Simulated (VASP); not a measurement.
# Si12O24F (a cell with a defect) in VASP: single point with r2SCAN

Aim: the single point of Si12O24F (a cell with a defect) with r2SCAN.

Everything below comes from runs of VASP 6.6.1. Logs are shortened: lines on timing, memory, paths and dates and some standing lists are left out, and cuts for length are marked.

**1. The cell of the first run**

The cell holds a defect, 37 atoms: a = 7.308 Å, b = 7.308 Å, c = 9.833 Å, α = 70.34°, β = 70.34°, γ = 71.27°.

**2. Single point, r2SCAN**

Input file POSCAR:

```
Si12O24F
1.0
   -2.4582500000      4.2578140000      5.4070000000
    4.9165000000      0.0000000000      5.4070000000
    4.9165000000      8.5156280000      0.0000000000
Si O F
12 24 1
Direct
    0.9467345453      0.3894814710      0.0349139721
    0.5635477875      0.1114738511      0.9467227010
   -0.0185669543     -0.0102127757      0.2685635913
    0.9238321855      0.4010653547      0.5626367647
    0.5473547239      0.1019067890      0.4495523282
   -0.0004633163     -0.0043415663      0.7787876261
    0.4052963373      0.9122886451      0.2778475740
    0.0844523561      0.5702480323      0.2237655961
    0.4997921018      0.5045779741      0.4969503355
    0.4278628932      0.9173309296      0.7846344842
    0.0948142409      0.5932933973      0.7022007769
    0.5066799107      0.5119853381      0.0122924795
    0.3174555663      0.5780497047      0.1432270463
    0.4671214940      0.3316046018      0.9738701084
    1.0005748005      0.5263719352      0.1071885252
    0.0200951799      0.1556151955      0.1113726975
    0.4786103208      0.9543079333      0.0988729517
    0.1673027237      0.9419306775      0.3370220166
    0.3343826089      0.5768402504      0.6386888960
    0.4441800560      0.3221626479      0.4728375804
    1.0216369155      0.5718504157      0.5733693438
    0.0342675882      0.1652900223      0.6259544197
    0.5003329826      0.9375109235      0.6070654122
    0.1903471901      0.9367116225      0.8464416329
    0.7856604537      0.0749041848      0.3866590839
    0.9602409361      0.7947096834      0.2395295683
    0.4685293930      0.0663128485      0.3284300337
    0.5031680235      0.6850402250      0.3471509259
    0.0646258232      0.4107518354      0.3800785174
    0.7198516297      0.4359059068      0.5126563364
    0.8038804197      0.0465584558      0.9117448172
    0.9818726274      0.8061059189      0.7392135942
    0.4901729127      0.0911544407      0.8153836581
    0.5336734784      0.7018893106      0.8710717040
    0.0582330497      0.4242182172      0.8595070740
    0.7065875810      0.4377752820      0.0693258918
    0.7722565062      0.4093747126      0.7381348077
```

Input file INCAR.step1:

```
SYSTEM = Si12O24F
  PREC = Accurate
  ENCUT = 520
  ISMEAR = 0
  SIGMA = 0.02
  LREAL = Auto
  LASPH = .TRUE.
  NELM = 80
  NELECT = 200.0
  NBANDS = 124
  GGA = PE
  ALGO = Normal
  EDIFF = 1E-4
  LWAVE = .TRUE.
  LCHARG = .FALSE.
```

Input file INCAR.step2:

```
SYSTEM = Si12O24F
  PREC = Accurate
  ENCUT = 520
  EDIFF = 1E-6
  ISMEAR = 0
  SIGMA = 0.02
  LREAL = Auto
  LASPH = .TRUE.
  NELM = 80
  ALGO = Normal
  ISIF = 2
  LWAVE = .FALSE.
  LCHARG = .FALSE.
  METAGGA = R2SCAN
  LMIXTAU = .TRUE.
  NELECT = 200.0
  NBANDS = 124
  ISTART = 1
```

Input file KPOINTS:

```
regular mesh
0
G
  2 2 1
  0 0 0
```

Potentials or basis: VASP PAW PBE potentials, release 64 (Si, O, F).

Command:

```bash
$ cat potpaw_PBE.64/Si/POTCAR potpaw_PBE.64/O/POTCAR potpaw_PBE.64/F/POTCAR > POTCAR
$ cp INCAR.step1 INCAR
$ mpirun -np 1 vasp_std > vasp.out
$ cp INCAR.step2 INCAR
$ mpirun -np 1 vasp_std > vasp.out
```

OUTCAR:

```text
SYSTEM = Si12O24F
   PREC = Accurate
   ENCUT = 520
   EDIFF = 1E-6
   ISMEAR = 0
   LREAL = Auto
   LASPH = .TRUE.
   NELM = 80
   ISIF = 2
   METAGGA = R2SCAN
   NELECT = 200.0
   ISTART = 1

 ion  position               nearest neighbor table
   1  0.947  0.389  0.035-  15 1.61  16 1.61  35 1.61  36 1.61   3 3.05  11 3.08  12 3.11
   2  0.564  0.111  0.947-  14 1.61  31 1.61  17 1.62  33 1.62  10 3.00   6 3.04   7 3.07  12 3.08

   3  0.981  0.990  0.269-  18 1.60  25 1.61  26 1.61  16 1.61   7 2.99   1 3.05   8 3.06   5 3.07

   4  0.924  0.401  0.563-  30 1.64  22 1.65  21 1.67  37 1.72  29 1.73  11 3.00   6 3.02   8 3.09
[... 37 lines left out ...]
  35  0.058  0.424  0.860-   1 1.61  11 1.62
  36  0.707  0.438  0.069-  12 1.61   1 1.61
  37  0.772  0.409  0.738-   4 1.72

  LATTYP: Found a base centered monoclinic cell.
 ALAT       =    11.8791653377
 B/A-ratio  =     0.7168540554
 C/A-ratio  =     0.8277517736
 COS(beta)  =    -0.4138758868

  Lattice vectors:

 A1 = (   2.4582500000,  -4.2578140000,  -5.4070000000)
 A2 = (  -4.9165000000,   0.0000000000,  -5.4070000000)
 A3 = (   4.9165000000,   8.5156280000,   0.0000000000)

Analysis of symmetry for initial positions (statically):
=====================================================================
 Subroutine PRICEL returns:
 Original cell was already a primitive cell.

 Routine SETGRP: Setting up the symmetry group for a
 base centered monoclinic supercell.

 Subroutine GETGRP returns: Found  1 space group operations
 (whereof  1 operations were pure point group operations)
 out of a pool of  4 trial point group operations.

The static configuration has the point symmetry C_1 .

Analysis of symmetry for dynamics (positions and initial velocities):
=====================================================================
 Subroutine PRICEL returns:
 Original cell was already a primitive cell.

 Routine SETGRP: Setting up the symmetry group for a
 base centered monoclinic supercell.

 Subroutine GETGRP returns: Found  1 space group operations
 (whereof  1 operations were pure point group operations)
 out of a pool of  4 trial point group operations.

The dynamic configuration has the point symmetry C_1 .

 Subroutine INISYM returns: Found  1 space group operations
 (whereof  1 operations are pure point group operations),
 and found     1 'primitive' translations

[... 163 lines left out ...]
   LREAL  =      T    real-space projection
   EDIFFG = 0.1E-04   stopping-criterion for IOM
   NSW    =      0    number of steps for IOM
   IBRION =     -1    ionic relax: 0-MD 1-quasi-New 2-CG
   NFREE  =      0    steps in history (QN), initial steepest desc. (CG)
   ISIF   =      2    stress and relaxation
   ISYM   =      2    0-nonsym 1-usesym 2-fastsym
   POTIM  = 0.5000    time-step for ionic-motion
   TEBEG  =    0.0;   TEEND  =   0.0 temperature during run
   PSTRESS=    0.0 pullay stress
   NELECT =     200.0000    total number of electrons
   NUPDOWN=      -1.0000    fix difference up-down
   EMIN   =  10.00;   EMAX   =-10.00  energy-range for DOS
   EFERMI =   0.00;   METHOD = LEGACY
   ISMEAR =     0;   SIGMA  =   0.02  broadening in eV -4-tet -1-fermi 0-gaus
   EFERMI_NEDOS =   21; number of points for ismear=-14 and -15
   IALGO  =     38    algorithm
   IMIX   =      4    mixing-type and parameters
     AMIX     =   0.40;   BMIX     =  1.00
     AMIX_MAG =   1.60;   BMIX_MAG =  1.00
  volume/ion in A,a.u.               =      12.24        82.58
  Fermi-wavevector in a.u.,A,eV,Ry     =   1.246805  2.356119 21.150559  1.554522
  Thomas-Fermi vector in A             =   2.380966
   LORBIT       =      0    0 simple, 1 ext, 2 COOP (PROOUT), +10 PAW based schemes
   METAGGA = R2SCAN    functional components
   LHFCALC =     F    Hartree Fock is set to
   AEXX    =    0.0000 exact exchange contribution
   IVDW    =     0    specifies the selected vdW correction
   LEPSILON=     F    determine dielectric tensor
   LRPA    =     F    only Hartree local field effects (RPA)
 non-spin polarized calculation
 Gauss-broadening in eV      SIGMA  =   0.02
  energy-cutoff  :      520.00
  volume of cell :      452.75
 maximum number of plane-waves:     12232
   NGX = 27   NGY = 27   NGZ = 37

 number of electron     199.9999976 magnetization

 Free energy of the ion-electron system (eV)
  ---------------------------------------------------
  ext. energy  EPLUGINS =         0.00000000
  ---------------------------------------------------
  free energy    TOTEN  =      -358.54628245 eV

  energy without entropy =     -358.54628245  energy(sigma->0) =     -358.54628245

 E-fermi :   1.7457     XC(G=0):  -9.8922

 val. band max:        1.6154932225   @ k =   0.5000   0.5000   0.0000
 cond. band min:       7.4191139395   @ k =   0.0000   0.0000   0.0000
 fundamental gap:      5.8036207169
 Fermi energy:         1.7456951994

 k-point     1 :       0.0000    0.0000    0.0000
  band No.  band energies     occupation
      1     -21.0735      2.00000
      2     -19.7280      2.00000
      3     -19.2899      2.00000
      4     -19.1718      2.00000
      5     -18.9689      2.00000
      6     -18.8710      2.00000
[... 449 lines left out ...]
    111      11.1829      0.00000
    112      11.1900      0.00000
 [bands above 112 left out]

------------------------ aborting loop because EDIFF is reached ----------------------------------------

  FORCE on cell =-STRESS in cart. coord.  units (eV):
  Direction    XX          YY          ZZ          XY          YZ          ZX
  --------------------------------------------------------------------------------------
  -------------------------------------------------------------------------------------
  Total       12.6057093     16.2369190     14.6615925     -4.8960117      1.7000875      1.1066848
  in kB       44.6086190     57.4586100     51.8839028    -17.3258255      6.0162068      3.9162955
  external PRESSURE =      51.3170440 kB  Pullay stress =       0.0000000 kB

 VOLUME and BASIS-vectors are now :
 -----------------------------------------------------------------------------
  energy-cutoff  :      520.00
  volume of cell :      452.75
      direct lattice vectors                 reciprocal lattice vectors
    -2.458250000  4.257814000  5.407000000    -0.101698363  0.058715576  0.092472721
     4.916500000  0.000000000  5.407000000     0.101698363 -0.058715576  0.092472721
     4.916500000  8.515628000  0.000000000     0.050849181  0.088073363 -0.046236360

 POSITION                                       TOTAL-FORCE (eV/Angst)
 -----------------------------------------------------------------------------------
     -0.24077      4.32833      7.22492        -0.004080      0.002475     -0.005012
      3.81728     10.46142      3.64984         0.024250     -0.008820     -0.002416
      3.77407      6.46575     10.65839         0.016742      0.003196     -0.009501
      2.46703      8.72471      7.16372        -0.131524     -0.122380      0.060915
      1.36571      6.15875      3.51056        -0.004630     -0.021278     -0.006743
      6.26695     10.88771     10.78802         0.008095      0.058699     -0.041995
[... 29 lines left out ...]
      0.75619      3.59887      6.18757        -0.010757      0.003280      0.003436
      3.74333      9.57381      6.38908         0.087907      0.066523     -0.074057
 -----------------------------------------------------------------------------------
    total drift:                               -0.008410      0.003392      0.003723

  FREE ENERGIE OF THE ION-ELECTRON SYSTEM (eV)
  ---------------------------------------------------
  free  energy   TOTEN  =      -358.5462824469 eV

  energy  without entropy=     -358.5462824469  energy(sigma->0) =     -358.54628245
```

OSZICAR.step1:

```text
N       E                     dE             d eps       ncg     rms          rms(c)
DAV:   1     0.131017319594E+04    0.13102E+04   -0.10780E+05  1008   0.151E+03
DAV:   2    -0.225891896406E+03   -0.15361E+04   -0.15015E+04  1200   0.349E+02
DAV:   3    -0.321784646032E+03   -0.95893E+02   -0.95538E+02  1168   0.941E+01
DAV:   4    -0.323240311797E+03   -0.14557E+01   -0.14515E+01  1224   0.122E+01
DAV:   5    -0.323268205193E+03   -0.27893E-01   -0.27864E-01  1184   0.161E+00    0.516E+01
DAV:   6    -0.283224582517E+03    0.40044E+02   -0.16972E+02  1104   0.360E+01    0.240E+01
DAV:   7    -0.283275144307E+03   -0.50562E-01   -0.47472E+00  1280   0.587E+00    0.891E+00
DAV:   8    -0.283257582166E+03    0.17562E-01   -0.30685E-01  1168   0.244E+00    0.348E+00
DAV:   9    -0.283298131431E+03   -0.40549E-01   -0.10728E-01  1184   0.141E+00    0.556E-01
DAV:  10    -0.283305318754E+03   -0.71873E-02   -0.20460E-02  1192   0.507E-01    0.371E-01
DAV:  11    -0.283306157984E+03   -0.83923E-03   -0.18082E-03  1224   0.172E-01    0.227E-01
DAV:  12    -0.283307068072E+03   -0.91009E-03   -0.13859E-03  1104   0.142E-01    0.334E-02
DAV:  13    -0.283307140265E+03   -0.72192E-04   -0.22559E-04   864   0.683E-02
   1 F= -.28330714E+03 E0= -.28330714E+03  d E =-.147967E-31
```

Run time: 16 min. Hardware: 1 thread of Intel Xeon Platinum 8488C (Sapphire Rapids), shared host; peak memory 0.64 GiB.

Results:

- Free energy: -358.5463 eV
- Largest force: 0.190 eV/Å

Forces in eV/Å, atoms in the order of the input:
```
Si  -0.004  0.002 -0.005
Si   0.024 -0.009 -0.002
Si   0.017  0.003 -0.010
Si  -0.132 -0.122  0.061
Si  -0.005 -0.021 -0.007
Si   0.008  0.059 -0.042
Si  -0.019 -0.010  0.009
Si   0.006 -0.057  0.032
Si  -0.006 -0.023  0.011
Si  -0.026  0.013  0.006
Si   0.025  0.020  0.001
Si  -0.004  0.004  0.016
O    0.011 -0.006 -0.009
O   -0.002  0.007  0.007
O    0.002  0.022  0.004
O   -0.001  0.003 -0.002
O    0.003 -0.003  0.002
O   -0.004  0.004 -0.002
O    0.005 -0.004  0.002
O    0.009  0.010  0.015
O   -0.010 -0.025 -0.008
O    0.024 -0.009  0.015
O    0.005 -0.007 -0.002
O   -0.004 -0.010 -0.007
O   -0.002 -0.013 -0.002
O   -0.004  0.004 -0.012
O   -0.006  0.005 -0.005
O    0.005  0.014 -0.003
O    0.016  0.051 -0.034
O   -0.002  0.042  0.017
O   -0.008 -0.012  0.010
O   -0.001  0.008  0.001
O   -0.010 -0.003  0.005
O    0.014  0.002 -0.008
O   -0.001 -0.011  0.014
O   -0.011  0.003  0.003
F    0.088  0.067 -0.074
```

Levels at points of the mesh, in eV from the Fermi level:
| k point | band 98 | band 99 | band 100 | band 101 | band 102 | band 103 |
| --- | --- | --- | --- | --- | --- | --- |
| (0.00, 0.00, 0.00) | -0.94 | -0.61 | -0.18 | 5.67 | 8.14 | 8.17 |
| (0.50, 0.00, 0.00) | -0.92 | -0.65 | -0.14 | 6.94 | 7.10 | 8.02 |
| (0.00, 0.50, 0.00) | -0.85 | -0.51 | -0.18 | 6.94 | 7.15 | 8.04 |
| (0.50, 0.50, 0.00) | -0.89 | -0.62 | -0.13 | 7.51 | 7.76 | 7.91 |

Caveat: the k points lie up to 0.70 Å⁻¹ apart; the cell carries a net charge on a neutralising background, which shifts energy and pressure; the cell is charged against a uniform background, so pressure and absolute levels hang on convention; the PAW data sets were made with another functional, which shifts forces and pressure a little.
